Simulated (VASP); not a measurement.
# TiRh (P4/mmm) in VASP: further runs

The runs below take TiRh through single point, with PBEsol.

Everything below comes from runs of VASP 6.6.1. Logs are shortened: lines on timing, memory, paths and dates and some standing lists are left out, and cuts for length are marked.

### 1 The cell of the first run

It takes space group P4/mmm (No. 123, tetragonal). Conventional cell: a = 2.940 Å, b = 2.940 Å, c = 3.461 Å, α = 90.00°, β = 90.00°, γ = 90.00°. Ti (site symmetry 4/mmm) has 8 Rh at 2.70 Å and 6 Ti at 2.94 to 3.46 Å within 3.6 Å. Rh (site symmetry 4/mmm) has 8 Ti at 2.70 Å and 6 Rh at 2.94 to 3.46 Å within 3.6 Å.

### 2 Single point, PBEsol

INCAR

```
PREC     = Accurate       # precision mode
ENCUT    = 520            # plane-wave cutoff, eV
EDIFF    = 1E-7           # SCF threshold, eV
ISMEAR   = 0              # smearing method
SIGMA    = 0.15           # smearing width, eV
LREAL    = F              # projectors in reciprocal space
LASPH    = T              # aspherical terms in the spheres
NELM     = 100            # most SCF steps
ALGO     = Normal         # electronic algorithm
ISIF     = 2              # what is computed and relaxed
LWAVE    = F              # write WAVECAR
LCHARG   = T              # write CHGCAR
GGA      = PS             # functional
LELF     = T              # ELF
LVHAR    = T            
NBANDS   = 20             # bands
```

KPOINTS

```
Automatic mesh
0
Gamma
  18 18 16
```

POSCAR

```
TiRh
1.0
    2.9397980227      0.0000000000      0.0000000000
    0.0000000000      2.9397980227      0.0000000000
    0.0000000000      0.0000000000      3.4607562064
Ti Rh
1 1
Direct
    0.5000000000      0.5000000000      0.5000000000
    0.0000000000      0.0000000000      0.0000000000
```

Potentials or basis: VASP PAW PBE potentials, release 64 (Ti_sv, Rh_pv).

The run is started by

```console
> cat potpaw_PBE.64/Ti_sv/POTCAR potpaw_PBE.64/Rh_pv/POTCAR > POTCAR
> mpirun -np 1 vasp_std > vasp.out
```

OUTCAR:

```text
PREC = Accurate
   ENCUT = 520
   EDIFF = 1E-7
   ISMEAR = 0
   LREAL = F
   LASPH = T
   NELM = 100
   ISIF = 2
   GGA = PS

 ion  position               nearest neighbor table
   1  0.500  0.500  0.500-   2 2.70   2 2.70   2 2.70   2 2.70   2 2.70   2 2.70   2 2.70   2 2.70

   2  0.000  0.000  0.000-   1 2.70   1 2.70   1 2.70   1 2.70   1 2.70   1 2.70   1 2.70   1 2.70

  LATTYP: Found a simple tetragonal cell.
 ALAT       =     2.9397980227
 C/A-ratio  =     1.1772088353

  Lattice vectors:

 A1 = (   2.9397980227,   0.0000000000,   0.0000000000)
 A2 = (   0.0000000000,   2.9397980227,   0.0000000000)
 A3 = (   0.0000000000,   0.0000000000,   3.4607562064)

Analysis of symmetry for initial positions (statically):
=====================================================================
 Subroutine PRICEL returns:
 Original cell was already a primitive cell.

 Routine SETGRP: Setting up the symmetry group for a
 simple tetragonal supercell.

 Subroutine GETGRP returns: Found 16 space group operations
 (whereof 16 operations were pure point group operations)
 out of a pool of 16 trial point group operations.

The static configuration has the point symmetry D_4h.

Analysis of symmetry for dynamics (positions and initial velocities):
=====================================================================
 Subroutine PRICEL returns:
 Original cell was already a primitive cell.

 Routine SETGRP: Setting up the symmetry group for a
 simple tetragonal supercell.

 Subroutine GETGRP returns: Found 16 space group operations
 (whereof 16 operations were pure point group operations)
 out of a pool of 16 trial point group operations.

The dynamic configuration has the point symmetry D_4h.

 Subroutine INISYM returns: Found 16 space group operations
 (whereof 16 operations are pure point group operations),
 and found     1 'primitive' translations

----------------------------------------------------------------------------------------

                                     Primitive cell

  volume of cell :      29.9093

  direct lattice vectors                    reciprocal lattice vectors
     2.939798023  0.000000000  0.000000000     0.340159423  0.000000000  0.000000000
     0.000000000  2.939798023  0.000000000     0.000000000  0.340159423  0.000000000
     0.000000000  0.000000000  3.460756206     0.000000000  0.000000000  0.288954188

  length of vectors
     2.939798023  2.939798023  3.460756206     0.340159423  0.340159423  0.288954188

  position of ions in fractional coordinates (direct lattice)
     0.500000000  0.500000000  0.500000000
     0.000000000  0.000000000  0.000000000

  ion indices of the primitive-cell ions
   primitive index   ion index
                 1           1
                 2           2

----------------------------------------------------------------------------------------

 KPOINTS: Automatic mesh

Automatic generation of k-mesh.
 Grid dimensions read from file:
 generate k-points for:   18   18   16

 Generating k-lattice:

  Cartesian coordinates                     Fractional coordinates (reciprocal lattice)
     0.018897746  0.000000000  0.000000000     0.055555556  0.000000000  0.000000000
     0.000000000  0.018897746  0.000000000     0.000000000  0.055555556  0.000000000
     0.000000000  0.000000000  0.018059637     0.000000000  0.000000000  0.062500000

  Length of vectors
     0.018897746  0.018897746  0.018059637

  Shift w.r.t. Gamma in fractional coordinates (k-lattice)
     0.000000000  0.000000000  0.000000000

 Subroutine IBZKPT returns following result:
 ===========================================

 Found    495 irreducible k-points:

 Following reciprocal coordinates:
            Coordinates               Weight
  0.000000  0.000000  0.000000      1.000000
  0.055556  0.000000  0.000000      4.000000
  0.111111  0.000000  0.000000      4.000000
  0.166667  0.000000  0.000000      4.000000
  0.222222  0.000000  0.000000      4.000000
  0.277778  0.000000  0.000000      4.000000
[... 16 lines left out ...]
  0.277778  0.111111  0.000000      8.000000
  0.333333  0.111111  0.000000      8.000000
 [... further k-points ...]
   k-points           NKPTS =    495   k-points in BZ     NKDIM =    495   number of bands    NBANDS=     20
   number of dos      NEDOS =    301   number of ions     NIONS =      2
   total plane-waves  NPLWV =  16128
   dimension x,y,z NGX =    24 NGY =   24 NGZ =   28
   dimension x,y,z NGXF=    48 NGYF=   48 NGZF=   56
   ions per type =               1   1
   NGX,Y,Z   is equivalent  to a cutoff of  13.57, 13.57, 13.45 a.u.
   NGXF,Y,Z  is equivalent  to a cutoff of  27.14, 27.14, 26.90 a.u.
 SYSTEM =  unknown system
   PREC   = accura    normal or accurate (medium, high low for compatibility)
   ISTART =      0    job   : 0-new  1-cont  2-samecut
   ICHARG =      2    charge: 1-file 2-atom 10-const
   ISPIN  =      1    spin polarized calculation?
   LNONCOLLINEAR =      F non collinear calculations
   LSORBIT =      F    spin-orbit coupling
   LASPH  =      T    aspherical Exc in radial PAW
   ENCUT  =  520.0 eV  38.22 Ry    6.18 a.u.   5.47  5.47  6.43*2*pi/ulx,y,z
   NELM   =    100;   NELMIN=  2; NELMDL= -5     # of ELM steps
   EDIFF  = 0.1E-06   stopping-criterion for ELM
   LREAL  =      F    real-space projection
   EDIFFG = 0.1E-05   stopping-criterion for IOM
   NSW    =      0    number of steps for IOM
   IBRION =     -1    ionic relax: 0-MD 1-quasi-New 2-CG
   NFREE  =      0    steps in history (QN), initial steepest desc. (CG)
   ISIF   =      2    stress and relaxation
   ISYM   =      2    0-nonsym 1-usesym 2-fastsym
   POTIM  = 0.5000    time-step for ionic-motion
   TEBEG  =    0.0;   TEEND  =   0.0 temperature during run
   PSTRESS=    0.0 pullay stress
   NELECT =      27.0000    total number of electrons
   NUPDOWN=      -1.0000    fix difference up-down
   EMIN   =  10.00;   EMAX   =-10.00  energy-range for DOS
   EFERMI =   0.00;   METHOD = LEGACY
   ISMEAR =     0;   SIGMA  =   0.15  broadening in eV -4-tet -1-fermi 0-gaus
   EFERMI_NEDOS =   21; number of points for ismear=-14 and -15
   IALGO  =     38    algorithm
   IMIX   =      4    mixing-type and parameters
     AMIX     =   0.40;   BMIX     =  1.00
     AMIX_MAG =   1.60;   BMIX_MAG =  1.00
  volume/ion in A,a.u.               =      14.95       100.92
  Fermi-wavevector in a.u.,A,eV,Ry     =   1.582198  2.989920 34.060139  2.503350
  Thomas-Fermi vector in A             =   2.682157
   LORBIT       =      0    0 simple, 1 ext, 2 COOP (PROOUT), +10 PAW based schemes
   GGA     = PS    functional components
   LHFCALC =     F    Hartree Fock is set to
   AEXX    =    0.0000 exact exchange contribution
   IVDW    =     0    specifies the selected vdW correction
   LEPSILON=     F    determine dielectric tensor
   LRPA    =     F    only Hartree local field effects (RPA)
 non-spin polarized calculation
 Gauss-broadening in eV      SIGMA  =   0.15
  energy-cutoff  :      520.00
  volume of cell :       29.91
 maximum number of plane-waves:       829
 NGX is ok and might be reduce to    24
   NGX = 11   NGY = 11   NGZ = 13

 number of electron      27.0000000 magnetization

 Free energy of the ion-electron system (eV)
  ---------------------------------------------------
  ext. energy  EPLUGINS =         0.00000000
  ---------------------------------------------------
  free energy    TOTEN  =       -17.95462059 eV

  energy without entropy =      -17.92691384  energy(sigma->0) =      -17.94076721

 E-fermi :  10.4523     XC(G=0): -13.0301

 val. band max:       10.4489357098   @ k =   0.0000   0.0000   0.1250
 cond. band min:      10.4536134272   @ k =   0.1667   0.0556   0.2500
 fundamental gap:      0.0046777174
 Fermi energy:        10.4523408426

 k-point     1 :       0.0000    0.0000    0.0000
  band No.  band energies     occupation
      1     -46.6863      2.00000
      2     -36.1528      2.00000
      3     -36.0855      2.00000
      4     -36.0855      2.00000
      5     -22.9781      2.00000
      6     -22.8458      2.00000
[... 12 lines left out ...]
     19      16.1889      0.00000
     20      20.9411      0.00000

 k-point     2 :       0.0556    0.0000    0.0000
  band No.  band energies     occupation
      1     -46.6853      2.00000
      2     -36.1522      2.00000
      3     -36.0901      2.00000
      4     -36.0850      2.00000
      5     -22.9776      2.00000
      6     -22.8563      2.00000
[... 12 lines left out ...]
     19      16.4815      0.00000
     20      20.6344      0.00000

 k-point     3 :       0.1111    0.0000    0.0000
  band No.  band energies     occupation
      1     -46.6823      2.00000
      2     -36.1506      2.00000
      3     -36.1034      2.00000
      4     -36.0837      2.00000
      5     -22.9762      2.00000
      6     -22.8865      2.00000
[... 12 lines left out ...]
     19      17.1926      0.00000
     20      19.8470      0.00000

 k-point     4 :       0.1667    0.0000    0.0000
  band No.  band energies     occupation
      1     -46.6778      2.00000
      2     -36.1480      2.00000
      3     -36.1238      2.00000
      4     -36.0817      2.00000
      5     -22.9742      2.00000
      6     -22.9325      2.00000
[... 12 lines left out ...]
     19      18.1150      0.00000
     20      18.8136      0.00000

 k-point     5 :       0.2222    0.0000    0.0000
  band No.  band energies     occupation
      1     -46.6722      2.00000
      2     -36.1487      2.00000
      3     -36.1449      2.00000
      4     -36.0793      2.00000
      5     -22.9886      2.00000
      6     -22.9716      2.00000
[... 12 lines left out ...]
     19      17.7072      0.00000
     20      19.1527      0.00000
[... 353 lines left out ...]
      6     -22.9294      2.00000
[... 12 lines left out ...]
     19      18.5964      0.00000
     20      19.2828      0.00000

 k-point    22 :       0.2222    0.1111    0.0000
  band No.  band energies     occupation
      1     -46.6680      2.00000
      2     -36.1473      2.00000
      3     -36.1428      2.00000
      4     -36.0976      2.00000
      5     -22.9845      2.00000
      6     -22.9687      2.00000
[... 12 lines left out ...]
     19      18.1312      0.00000
     20      19.4937      0.00000

 k-point    23 :       0.2778    0.1111    0.0000
  band No.  band energies     occupation
      1     -46.6620      2.00000
      2     -36.1738      2.00000
      3     -36.1396      2.00000
      4     -36.0951      2.00000
      5     -23.0428      2.00000
      6     -22.9655      2.00000
[... 12 lines left out ...]
     19      17.0010      0.00000
     20      20.5012      0.00000

 k-point    24 :       0.3333    0.1111    0.0000
  band No.  band energies     occupation
      1     -46.6563      2.00000
      2     -36.1987      2.00000
      3     -36.1365      2.00000
      4     -36.0929      2.00000
      5     -23.0973      2.00000
      6     -22.9626      2.00000
[... 12 lines left out ...]
     19      15.9752      0.00000
     20      21.5802      0.00000

 [... further k-points ...]

------------------------ aborting loop because EDIFF is reached ----------------------------------------

  FORCE on cell =-STRESS in cart. coord.  units (eV):
  Direction    XX          YY          ZZ          XY          YZ          ZX
  --------------------------------------------------------------------------------------
  -------------------------------------------------------------------------------------
  Total       -1.1835836     -1.1835836     -1.5553453      0.0000000      0.0000000      0.0000000
  in kB      -63.4020833    -63.4020833    -83.3165744      0.0000000      0.0000000      0.0000000
  external PRESSURE =     -70.0402470 kB  Pullay stress =       0.0000000 kB

 VOLUME and BASIS-vectors are now :
 -----------------------------------------------------------------------------
  energy-cutoff  :      520.00
  volume of cell :       29.91
      direct lattice vectors                 reciprocal lattice vectors
     2.939798023  0.000000000  0.000000000     0.340159423  0.000000000  0.000000000
     0.000000000  2.939798023  0.000000000     0.000000000  0.340159423  0.000000000
     0.000000000  0.000000000  3.460756206     0.000000000  0.000000000  0.288954188

 POSITION                                       TOTAL-FORCE (eV/Angst)
 -----------------------------------------------------------------------------------
      1.46990      1.46990      1.73038         0.000000      0.000000      0.000000
      0.00000      0.00000      0.00000         0.000000      0.000000      0.000000
 -----------------------------------------------------------------------------------
    total drift:                                0.000000      0.000000     -0.000000

  FREE ENERGIE OF THE ION-ELECTRON SYSTEM (eV)
  ---------------------------------------------------
  free  energy   TOTEN  =       -17.9546205853 eV

  energy  without entropy=      -17.9269138381  energy(sigma->0) =      -17.94076721
```

Wall time 87 s (1 thread of Intel Xeon Platinum 8559C (Emerald Rapids), shared host); peak memory 0.39 GiB.

What came out:

| Item | Value |
| --- | --- |
| Free energy | -17.9546 eV |
| Pressure | -7.0 GPa |

Caveat: the PAW data sets were made with another functional, which shifts forces and pressure a little.

### 3 Single point, PBEsol

INCAR

```
PREC = Accurate
ENCUT = 520
EDIFF = 1E-6
ISMEAR = 0
SIGMA = 0.15
LREAL = False
LASPH = True
NELM = 100
ALGO = Normal
ISIF = 2
LWAVE = False
LCHARG = True
GGA = PS
LELF = True
LVHAR = True
NBANDS = 20
```

KPOINTS is that of step 2.

POSCAR

```
TiRh
1.0
    2.8118156543      0.0000000000      0.0000000000
    0.0000000000      2.8118156543      0.0000000000
    0.0000000000      0.0000000000      3.7829648361
Ti Rh
1 1
Direct
    0.5000000000      0.5000000000      0.5000000000
    0.0000000000      0.0000000000      0.0000000000
```

Potentials or basis: VASP PAW PBE potentials, release 64 (Ti_sv, Rh_pv).

The run is started by

```console
> cat potpaw_PBE.64/Ti_sv/POTCAR potpaw_PBE.64/Rh_pv/POTCAR > POTCAR
> mpirun -np 1 vasp_std > vasp.out
```

Run time: 97 s. Hardware: 1 thread of Intel Xeon Platinum 8559C (Emerald Rapids), shared host; peak memory 0.39 GiB.

Results (log left out):

```yaml
Free_energy: -17.7892 eV
Pressure: -7.0 GPa
```

Stress tensor (GPa, compression positive):
```
 -1.15   0.00   0.00
  0.00  -1.15   0.00
  0.00   0.00 -18.56
```

Levels at points of the mesh, in eV from the Fermi level:
```
           k point  band 10  band 11  band 12  band 13  band 14  band 15  band 16  band 17  band 18  band 19
(0.00, 0.00, 0.00)    -4.44    -1.77    -1.77    -0.35    -0.17     1.39     3.11     3.17     3.17     3.98
(0.50, 0.00, 0.00)    -3.13    -2.41    -1.55    -0.95    -0.58    -0.42     1.36     2.24     2.66     4.85
(0.50, 0.50, 0.00)    -4.12    -4.12     0.84     1.60     2.95     2.95     3.08     3.08     3.08     3.84
(0.00, 0.00, 0.50)    -3.92    -1.40    -1.29    -1.29    -1.10    -0.19     1.37     1.77     1.77     2.86
(0.50, 0.00, 0.50)    -2.07    -2.02    -1.82     0.27     0.84     0.88     1.30     2.66     3.12     3.19
(0.50, 0.50, 0.50)    -3.25    -2.11    -0.98    -0.87    -0.87     0.85     2.22     3.85     9.25     9.25
```

Caveat: the PAW data sets were made with another functional, which shifts forces and pressure a little.

### 4 Single point, PBEsol

INCAR

```
  PREC = Accurate
  ENCUT = 520
  EDIFF = 1E-6
  ISMEAR = 0
  SIGMA = 0.15
  LREAL = False
  LASPH = True
  NELM = 100
  ALGO = Normal
  ISIF = 2
  LWAVE = False
  LCHARG = True
  GGA = PS
  LELF = True
  LVHAR = True
  NBANDS = 20
```

KPOINTS

```
regular mesh
0
Gamma
  18 18 16
```

POSCAR

```
TiRh
1.0
    2.8945631668      0.0000000000      0.0000000000
    0.0000000000      2.8945631668      0.0000000000
    0.0000000000      0.0000000000      3.5697674932
Ti Rh
1 1
Direct
    0.5000000000      0.5000000000      0.5000000000
    0.0000000000      0.0000000000      0.0000000000
```

The run is started by

```console
> cat potpaw_PBE.64/Ti_sv/POTCAR potpaw_PBE.64/Rh_pv/POTCAR > POTCAR
> mpirun -np 1 vasp_std > vasp.out
```

It took 88 s on 1 thread of Intel Xeon Platinum 8559C (Emerald Rapids), shared host; peak memory 0.39 GiB.

It converged, with:

```yaml
Free_energy: -17.9268 eV
Pressure: -7.0 GPa
```

Stress tensor (GPa, compression positive):
```
 -4.44   0.00   0.00
  0.00  -4.44   0.00
  0.00   0.00 -12.21
```

Levels at points of the mesh, in eV from the Fermi level:
```tsv
k point	band 9	band 10	band 11	band 12	band 13	band 14	band 15	band 16	band 17	band 18
(0.00, 0.00, 0.00)	-5.00	-4.74	-2.15	-2.15	-1.03	0.06	1.43	2.79	2.92	2.92
(0.50, 0.00, 0.00)	-3.43	-3.11	-2.82	-1.98	-1.34	-0.65	-0.41	0.99	1.88	1.93
(0.50, 0.50, 0.00)	-4.66	-4.19	-4.19	0.20	1.24	2.19	2.19	2.63	3.03	3.03
(0.00, 0.00, 0.50)	-4.03	-3.93	-1.76	-1.76	-1.18	-1.00	-0.77	1.30	1.30	1.76
(0.50, 0.00, 0.50)	-4.76	-2.66	-2.47	-1.72	0.49	0.69	0.69	0.70	2.65	2.82
(0.50, 0.50, 0.50)	-3.53	-3.53	-2.07	-1.19	-1.19	-1.02	0.21	2.21	3.33	9.14
```

Caveat: the PAW data sets were made with another functional, which shifts forces and pressure a little.

### 5 Summary

```tsv
cell	gap on the mesh (eV)	pressure (GPa)
a = 2.940, b = 2.940, c = 3.461 Å, 2 atoms	none	-7.0
a = 2.812, b = 2.812, c = 3.783 Å, 2 atoms	none	-7.0
a = 2.895, b = 2.895, c = 3.570 Å, 2 atoms	none	-7.0
```

Alike in all rows: task single point; level PBEsol; potentials or basis VASP PAW PBE potentials, release 64 (Ti_sv, Rh_pv); no spin polarisation; k mesh 18 × 18 × 16; cutoff (eV) 520; smearing gaussian 0.15 eV.

Caveats: the PAW data sets were made with another functional, which shifts forces and pressure a little.

Total energies depend on the potentials used, so only differences within one code and one set of settings carry meaning.
